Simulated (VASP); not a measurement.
# Mo3Pt (Pm-3m) in VASP: a series of runs

Mo3Pt is run at these levels: PBEsol; tasks: single point.

All numbers are computed with VASP 6.6.1; they aren't measurements. Logs are shortened: lines on timing, memory, paths and dates and some standing lists are left out, and cuts for length are marked.

## (1) The cell of the first run

It takes space group Pm-3m (No. 221, cubic). The conventional cell has a = 3.974 Å, b = 3.974 Å, c = 3.974 Å, α = 90.00°, β = 90.00°, γ = 90.00°. Within 3.7 Å of Mo (site symmetry 4/mmm) lie 8 Mo at 2.81 Å and 4 Pt at 2.81 Å. Pt (site symmetry m-3m) has 12 Mo at 2.81 Å within 3.7 Å.

## (2) Single point, PBEsol

INCAR reads:

```
SYSTEM = Mo3Pt
  ALGO = Normal
  EDIFF = 1E-6
  ENCUT = 500
  GGA = PS
  GGA_COMPAT = .False.
  ISIF = 2
  ISMEAR = -1
  LASPH = .True.
  LCHARG = .False.
  LREAL = .False.
  LWAVE = .False.
  NBANDS = 34
  NELM = 120
  PREC = Accurate
  SIGMA = 0.1
```

KPOINTS reads:

```
k-points
0
Gamma
  5 5 5
  0 0 0
```

POSCAR reads:

```
Mo3Pt
1.0
    3.9739840000      0.0000000000      0.0000000000
    0.0000000000      3.9739840000      0.0000000000
    0.0000000000      0.0000000000      3.9739840000
Mo Pt
3 1
Direct
    0.0000000000      0.5000000000      0.5000000000
    0.5000000000      0.0000000000      0.5000000000
    0.5000000000      0.5000000000      0.0000000000
    0.0000000000      0.0000000000      0.0000000000
```

Potentials or basis: VASP PAW PBE potentials, release 64 (Mo_sv, Pt).

Command:

```console
$ cat potpaw_PBE.64/Mo_sv/POTCAR potpaw_PBE.64/Pt/POTCAR > POTCAR
$ mpirun -np 1 vasp_std > vasp.out
```

OUTCAR:

```text
SYSTEM = Mo3Pt
   EDIFF = 1E-6
   ENCUT = 500
   GGA = PS
   ISIF = 2
   ISMEAR = -1
   LASPH = .True.
   LREAL = .False.
   NELM = 120
   PREC = Accurate

 ion  position               nearest neighbor table
   1  0.000  0.500  0.500-   2 2.81   3 2.81   4 2.81   3 2.81   4 2.81   2 2.81   4 2.81   4 2.81
                             2 2.81   3 2.81   3 2.81   2 2.81
   2  0.500  0.000  0.500-   1 2.81   3 2.81   4 2.81   3 2.81   4 2.81   1 2.81   3 2.81   3 2.81
                             1 2.81   4 2.81   4 2.81   1 2.81
   3  0.500  0.500  0.000-   1 2.81   2 2.81   4 2.81   1 2.81   2 2.81   2 2.81   4 2.81   2 2.81
                             1 2.81   4 2.81   1 2.81   4 2.81
   4  0.000  0.000  0.000-   1 2.81   2 2.81   3 2.81   1 2.81   2 2.81   1 2.81   3 2.81   1 2.81
                             2 2.81   3 2.81   2 2.81   3 2.81

  LATTYP: Found a simple cubic cell.
 ALAT       =     3.9739840000

  Lattice vectors:

 A1 = (   3.9739840000,   0.0000000000,   0.0000000000)
 A2 = (   0.0000000000,   3.9739840000,   0.0000000000)
 A3 = (   0.0000000000,   0.0000000000,   3.9739840000)

Analysis of symmetry for initial positions (statically):
=====================================================================
 Subroutine PRICEL returns:
 Original cell was already a primitive cell.

 Routine SETGRP: Setting up the symmetry group for a
 simple cubic supercell.

 Subroutine GETGRP returns: Found 48 space group operations
 (whereof 48 operations were pure point group operations)
 out of a pool of 48 trial point group operations.

The static configuration has the point symmetry O_h .

Analysis of symmetry for dynamics (positions and initial velocities):
=====================================================================
 Subroutine PRICEL returns:
 Original cell was already a primitive cell.

 Routine SETGRP: Setting up the symmetry group for a
 simple cubic supercell.

 Subroutine GETGRP returns: Found 48 space group operations
 (whereof 48 operations were pure point group operations)
 out of a pool of 48 trial point group operations.

The dynamic configuration has the point symmetry O_h .

 Subroutine INISYM returns: Found 48 space group operations
 (whereof 48 operations are pure point group operations),
 and found     1 'primitive' translations

----------------------------------------------------------------------------------------

                                     Primitive cell

  volume of cell :      62.7593

  direct lattice vectors                    reciprocal lattice vectors
     3.973984000  0.000000000  0.000000000     0.251636645  0.000000000  0.000000000
     0.000000000  3.973984000  0.000000000     0.000000000  0.251636645  0.000000000
     0.000000000  0.000000000  3.973984000     0.000000000  0.000000000  0.251636645

  length of vectors
     3.973984000  3.973984000  3.973984000     0.251636645  0.251636645  0.251636645

  position of ions in fractional coordinates (direct lattice)
     0.000000000  0.500000000  0.500000000
     0.500000000  0.000000000  0.500000000
     0.500000000  0.500000000  0.000000000
     0.000000000  0.000000000  0.000000000

  ion indices of the primitive-cell ions
   primitive index   ion index
                 1           1
                 2           2
                 3           3
                 4           4

----------------------------------------------------------------------------------------

 KPOINTS: k-points

Automatic generation of k-mesh.
 Grid dimensions read from file:
 generate k-points for:    5    5    5

 Generating k-lattice:

  Cartesian coordinates                     Fractional coordinates (reciprocal lattice)
     0.050327329  0.000000000  0.000000000     0.200000000  0.000000000  0.000000000
     0.000000000  0.050327329  0.000000000     0.000000000  0.200000000  0.000000000
     0.000000000  0.000000000  0.050327329     0.000000000  0.000000000  0.200000000

  Length of vectors
     0.050327329  0.050327329  0.050327329

  Shift w.r.t. Gamma in fractional coordinates (k-lattice)
     0.000000000  0.000000000  0.000000000

 Subroutine IBZKPT returns following result:
 ===========================================

 Found     10 irreducible k-points:

 Following reciprocal coordinates:
            Coordinates               Weight
  0.000000  0.000000  0.000000      1.000000
  0.200000  0.000000  0.000000      6.000000
  0.400000  0.000000  0.000000      6.000000
  0.200000  0.200000  0.000000     12.000000
  0.400000  0.200000  0.000000     24.000000
  0.400000  0.400000  0.000000     12.000000
  0.200000  0.200000  0.200000      8.000000
  0.400000  0.200000  0.200000     24.000000
  0.400000  0.400000  0.200000     24.000000
  0.400000  0.400000  0.400000      8.000000
   k-points           NKPTS =     10   k-points in BZ     NKDIM =     10   number of bands    NBANDS=     34
   number of dos      NEDOS =    301   number of ions     NIONS =      4
   total plane-waves  NPLWV =  27000
   dimension x,y,z NGX =    30 NGY =   30 NGZ =   30
   dimension x,y,z NGXF=    60 NGYF=   60 NGZF=   60
   ions per type =               3   1
   NGX,Y,Z   is equivalent  to a cutoff of  12.55, 12.55, 12.55 a.u.
   NGXF,Y,Z  is equivalent  to a cutoff of  25.10, 25.10, 25.10 a.u.
 SYSTEM =  Mo3Pt
   PREC   = accura    normal or accurate (medium, high low for compatibility)
   ISTART =      0    job   : 0-new  1-cont  2-samecut
   ICHARG =      2    charge: 1-file 2-atom 10-const
   ISPIN  =      1    spin polarized calculation?
   LNONCOLLINEAR =      F non collinear calculations
   LSORBIT =      F    spin-orbit coupling
   LASPH  =      T    aspherical Exc in radial PAW
   ENCUT  =  500.0 eV  36.75 Ry    6.06 a.u.   7.25  7.25  7.25*2*pi/ulx,y,z
   NELM   =    120;   NELMIN=  2; NELMDL= -5     # of ELM steps
   EDIFF  = 0.1E-05   stopping-criterion for ELM
   LREAL  =      F    real-space projection
   EDIFFG = 0.1E-04   stopping-criterion for IOM
   NSW    =      0    number of steps for IOM
   IBRION =     -1    ionic relax: 0-MD 1-quasi-New 2-CG
   NFREE  =      0    steps in history (QN), initial steepest desc. (CG)
   ISIF   =      2    stress and relaxation
   ISYM   =      2    0-nonsym 1-usesym 2-fastsym
   POTIM  = 0.5000    time-step for ionic-motion
   TEBEG  =    0.0;   TEEND  =   0.0 temperature during run
   PSTRESS=    0.0 pullay stress
   NELECT =      52.0000    total number of electrons
   NUPDOWN=      -1.0000    fix difference up-down
   EMIN   =  10.00;   EMAX   =-10.00  energy-range for DOS
   EFERMI =   0.00;   METHOD = LEGACY
   ISMEAR =    -1;   SIGMA  =   0.10  broadening in eV -4-tet -1-fermi 0-gaus
   EFERMI_NEDOS =   21; number of points for ismear=-14 and -15
   IALGO  =     38    algorithm
   IMIX   =      4    mixing-type and parameters
     AMIX     =   0.40;   BMIX     =  1.00
     AMIX_MAG =   1.60;   BMIX_MAG =  1.00
  volume/ion in A,a.u.               =      15.69       105.88
  Fermi-wavevector in a.u.,A,eV,Ry     =   1.537623  2.905686 32.168038  2.364284
  Thomas-Fermi vector in A             =   2.644106
   LORBIT       =      0    0 simple, 1 ext, 2 COOP (PROOUT), +10 PAW based schemes
   GGA     = PS    functional components
   LHFCALC =     F    Hartree Fock is set to
   AEXX    =    0.0000 exact exchange contribution
   IVDW    =     0    specifies the selected vdW correction
   LEPSILON=     F    determine dielectric tensor
   LRPA    =     F    only Hartree local field effects (RPA)
 non-spin polarized calculation
  energy-cutoff  :      500.00
  volume of cell :       62.76
 maximum number of plane-waves:      1599
 NGX is ok and might be reduce to    30
   NGX = 15   NGY = 15   NGZ = 15

 number of electron      52.0000018 magnetization

 Free energy of the ion-electron system (eV)
  ---------------------------------------------------
  ext. energy  EPLUGINS =         0.00000000
  ---------------------------------------------------
  free energy    TOTEN  =       -42.71797600 eV

  energy without entropy =      -42.60020431  energy(sigma->0) =      -42.65909015

 E-fermi :  11.6842     XC(G=0): -13.4766

 val. band max:       11.6199295334   @ k =   0.4000   0.4000   0.4000
 cond. band min:      11.7699473607   @ k =   0.4000   0.4000   0.2000
 fundamental gap:      0.1500178273
 Fermi energy:        11.6842266740

 k-point     1 :       0.0000    0.0000    0.0000
  band No.  band energies     occupation
      1     -49.0652      2.00000
      2     -48.8218      2.00000
      3     -48.8218      2.00000
      4     -23.5126      2.00000
      5     -23.5126      2.00000
      6     -23.5126      2.00000
[... 26 lines left out ...]
     33      15.6300      0.00000
     34      16.3222      0.00000

 k-point     2 :       0.2000    0.0000    0.0000
  band No.  band energies     occupation
      1     -49.0447      2.00000
      2     -48.8422      2.00000
      3     -48.8215      2.00000
      4     -23.4654      2.00000
      5     -23.4654      2.00000
      6     -23.4379      2.00000
[... 26 lines left out ...]
     33      15.0555      0.00000
     34      16.3245      0.00000

 k-point     3 :       0.4000    0.0000    0.0000
  band No.  band energies     occupation
      1     -48.9970      2.00000
      2     -48.8898      2.00000
      3     -48.8211      2.00000
      4     -23.3665      2.00000
      5     -23.3665      2.00000
      6     -23.2394      2.00000
[... 26 lines left out ...]
     33      14.5877      0.00000
     34      16.3283      0.00000

 k-point     4 :       0.2000    0.2000    0.0000
  band No.  band energies     occupation
      1     -49.0258      2.00000
      2     -48.8496      2.00000
      3     -48.8326      2.00000
      4     -23.4965      2.00000
      5     -23.4161      2.00000
      6     -23.3131      2.00000
[... 26 lines left out ...]
     33      15.5384      0.00000
     34      16.1229      0.00000

 k-point     5 :       0.4000    0.2000    0.0000
  band No.  band energies     occupation
      1     -48.9812      2.00000
      2     -48.8898      2.00000
      3     -48.8364      2.00000
      4     -23.4212      2.00000
      5     -23.3098      2.00000
      6     -23.2553      2.00000
[... 26 lines left out ...]
     33      15.0627      0.00000
     34      15.2771      0.00000

 k-point     6 :       0.4000    0.4000    0.0000
  band No.  band energies     occupation
      1     -48.9418      2.00000
      2     -48.8943      2.00000
      3     -48.8704      2.00000
      4     -23.4577      2.00000
      5     -23.3772      2.00000
      6     -23.1722      2.00000
[... 26 lines left out ...]
     33      15.0804      0.00000
     34      15.9779      0.00000

 k-point     7 :       0.2000    0.2000    0.2000
  band No.  band energies     occupation
      1     -49.0087      2.00000
      2     -48.8494      2.00000
      3     -48.8494      2.00000
      4     -23.5562      2.00000
      5     -23.2987      2.00000
      6     -23.2987      2.00000
[... 26 lines left out ...]
     33      15.9368      0.00000
     34      16.9947      0.00000

 k-point     8 :       0.4000    0.2000    0.2000
  band No.  band energies     occupation
      1     -48.9679      2.00000
      2     -48.8898      2.00000
      3     -48.8490      2.00000
      4     -23.5258      2.00000
      5     -23.2979      2.00000
      6     -23.2749      2.00000
[... 26 lines left out ...]
     33      14.8421      0.00000
     34      15.4412      0.00000

 k-point     9 :       0.4000    0.4000    0.2000
  band No.  band energies     occupation
      1     -48.9348      2.00000
      2     -48.8941      2.00000
      3     -48.8769      2.00000
      4     -23.5809      2.00000
      5     -23.4255      2.00000
      6     -23.2848      2.00000
[... 26 lines left out ...]
     33      14.8927      0.00000
     34      15.8531      0.00000

 k-point    10 :       0.4000    0.4000    0.4000
  band No.  band energies     occupation
      1     -48.9171      2.00000
      2     -48.8937      2.00000
      3     -48.8937      2.00000
      4     -23.7284      2.00000
      5     -23.4266      2.00000
      6     -23.4186      2.00000
[... 26 lines left out ...]
     33      15.5592      0.00000
     34      15.7295      0.00000

------------------------ aborting loop because EDIFF is reached ----------------------------------------

  FORCE on cell =-STRESS in cart. coord.  units (eV):
  Direction    XX          YY          ZZ          XY          YZ          ZX
  --------------------------------------------------------------------------------------
  -------------------------------------------------------------------------------------
  Total       -3.8891643     -3.8891643     -3.8891643     -0.0000000      0.0000000     -0.0000000
  in kB      -99.2861167    -99.2861167    -99.2861167     -0.0000000      0.0000000     -0.0000000
  external PRESSURE =     -99.2861167 kB  Pullay stress =       0.0000000 kB

 VOLUME and BASIS-vectors are now :
 -----------------------------------------------------------------------------
  energy-cutoff  :      500.00
  volume of cell :       62.76
      direct lattice vectors                 reciprocal lattice vectors
     3.973984000  0.000000000  0.000000000     0.251636645  0.000000000  0.000000000
     0.000000000  3.973984000  0.000000000     0.000000000  0.251636645  0.000000000
     0.000000000  0.000000000  3.973984000     0.000000000  0.000000000  0.251636645

 POSITION                                       TOTAL-FORCE (eV/Angst)
 -----------------------------------------------------------------------------------
      0.00000      1.98699      1.98699         0.000000      0.000000      0.000000
      1.98699      0.00000      1.98699         0.000000      0.000000      0.000000
      1.98699      1.98699      0.00000         0.000000      0.000000      0.000000
      0.00000      0.00000      0.00000         0.000000      0.000000      0.000000
 -----------------------------------------------------------------------------------
    total drift:                                0.000000      0.000000     -0.000000

  FREE ENERGIE OF THE ION-ELECTRON SYSTEM (eV)
  ---------------------------------------------------
  free  energy   TOTEN  =       -42.7179759996 eV

  energy  without entropy=      -42.6002043061  energy(sigma->0) =      -42.65909015
```

Run time: 11 s. Hardware: 1 thread of Intel Xeon 6975P-C (Granite Rapids), shared host; peak memory 0.17 GiB.

What came out:

```
Free energy            : -42.7180 eV
Pressure               : -9.9 GPa
Band gap on the k mesh : zero (bands 26 and 27 overlap by 3.27 eV)
```

Caveat: the cell stands under tension; the PAW data sets were made with another functional, which shifts forces and pressure a little; spin-orbit coupling is left out, which moves the levels of the heavy elements.

## (3) Single point, PBEsol

INCAR reads:

```
SYSTEM = Mo3Pt
  ALGO = Normal
  EDIFF = 1E-6
  ENCUT = 500
  GGA = PS
  GGA_COMPAT = .FALSE.
  ISIF = 2
  ISMEAR = -1
  LASPH = .TRUE.
  LCHARG = .FALSE.
  LREAL = .FALSE.
  LWAVE = .FALSE.
  NBANDS = 34
  NELM = 120
  PREC = Accurate
  SIGMA = 0.1
```

KPOINTS reads:

```
k-points
0
G
  6 6 6
  0 0 0
```

POSCAR is that of step 2.

Potentials or basis: VASP PAW PBE potentials, release 64 (Mo_sv, Pt).

Command:

```console
$ cat potpaw_PBE.64/Mo_sv/POTCAR potpaw_PBE.64/Pt/POTCAR > POTCAR
$ mpirun -np 1 vasp_std > vasp.out
```

Wall time 16 s (1 thread of Intel Xeon 6975P-C (Granite Rapids), shared host); peak memory 0.18 GiB.

It converged, with:

| Property | Result |
| --- | --- |
| Free energy | -42.7214 eV |
| Pressure | -9.6 GPa |
| Band gap on the k mesh | zero (bands 26 and 27 overlap by 3.40 eV) |

Levels at points of the mesh, in eV from the Fermi level:
| k point | band 21 | band 22 | band 23 | band 24 | band 25 | band 26 | band 27 | band 28 | band 29 | band 30 |
| --- | --- | --- | --- | --- | --- | --- | --- | --- | --- | --- |
| (0.00, 0.00, 0.00) | -1.77 | -1.77 | 0.29 | 0.29 | 2.79 | 2.79 | 2.79 | 3.08 | 3.08 | 3.29 |
| (0.50, 0.00, 0.00) | -2.74 | -2.22 | -2.22 | -0.11 | 0.02 | 0.02 | 0.64 | 1.00 | 1.09 | 1.09 |
| (0.50, 0.50, 0.00) | -2.52 | -1.99 | -1.96 | -1.96 | -1.95 | 0.36 | 0.36 | 0.48 | 0.48 | 0.50 |
| (0.50, 0.50, 0.50) | -2.00 | -1.02 | -1.02 | -1.02 | 0.75 | 0.75 | 0.75 | 1.62 | 2.50 | 2.50 |

Caveat: the cell stands under tension; the PAW data sets were made with another functional, which shifts forces and pressure a little; spin-orbit coupling is left out, which moves the levels of the heavy elements.

## (4) Single point, PBEsol

INCAR reads:

```
SYSTEM = Mo3Pt
PREC = Accurate
ENCUT = 500
EDIFF = 1E-6
ISMEAR = -1
SIGMA = 0.1
LREAL = .FALSE.
LASPH = .TRUE.
NELM = 120
ALGO = Normal
ISIF = 2
LWAVE = .FALSE.
LCHARG = .FALSE.
GGA = PS
NBANDS = 34
GGA_COMPAT = .FALSE.
```

KPOINTS reads:

```
regular mesh
0
G
  7 7 7
  0 0 0
```

POSCAR is that of step 3.

Command:

```console
$ cat potpaw_PBE.64/Mo_sv/POTCAR potpaw_PBE.64/Pt/POTCAR > POTCAR
$ mpirun -np 1 vasp_std > vasp.out
```

It took 17 s on 1 thread of Intel Xeon 6975P-C (Granite Rapids), shared host; peak memory 0.19 GiB.

The run converged. Its results:

```
Free energy            : -42.7029 eV
Pressure               : -9.5 GPa
Band gap on the k mesh : zero (bands 26 and 27 overlap by 3.57 eV)
```

Levels at points of the mesh, in eV from the Fermi level:
```tsv
k point	band 23	band 24	band 25	band 26	band 27	band 28	band 29	band 30
(0.00, 0.00, 0.00)	0.26	0.26	2.76	2.76	2.76	3.06	3.06	3.26
```

Caveat: the cell stands under tension; the PAW data sets were made with another functional, which shifts forces and pressure a little; spin-orbit coupling is left out, which moves the levels of the heavy elements.

## (5) Summary

| k mesh | gap on the mesh (eV) | pressure (GPa) |
| --- | --- | --- |
| 5 × 5 × 5 | none | -9.9 |
| 6 × 6 × 6 | none | -9.6 |
| 7 × 7 × 7 | none | -9.5 |

Alike in all rows: task single point; level PBEsol; potentials or basis VASP PAW PBE potentials, release 64 (Mo_sv, Pt); no spin polarisation; cell as given; cutoff (eV) 500; smearing fermi-dirac 0.1 eV.

Caveats: the cell stands under tension; the PAW data sets were made with another functional, which shifts forces and pressure a little; spin-orbit coupling is left out, which moves the levels of the heavy elements.

Absolute energies hang on the potentials; compare differences alone.
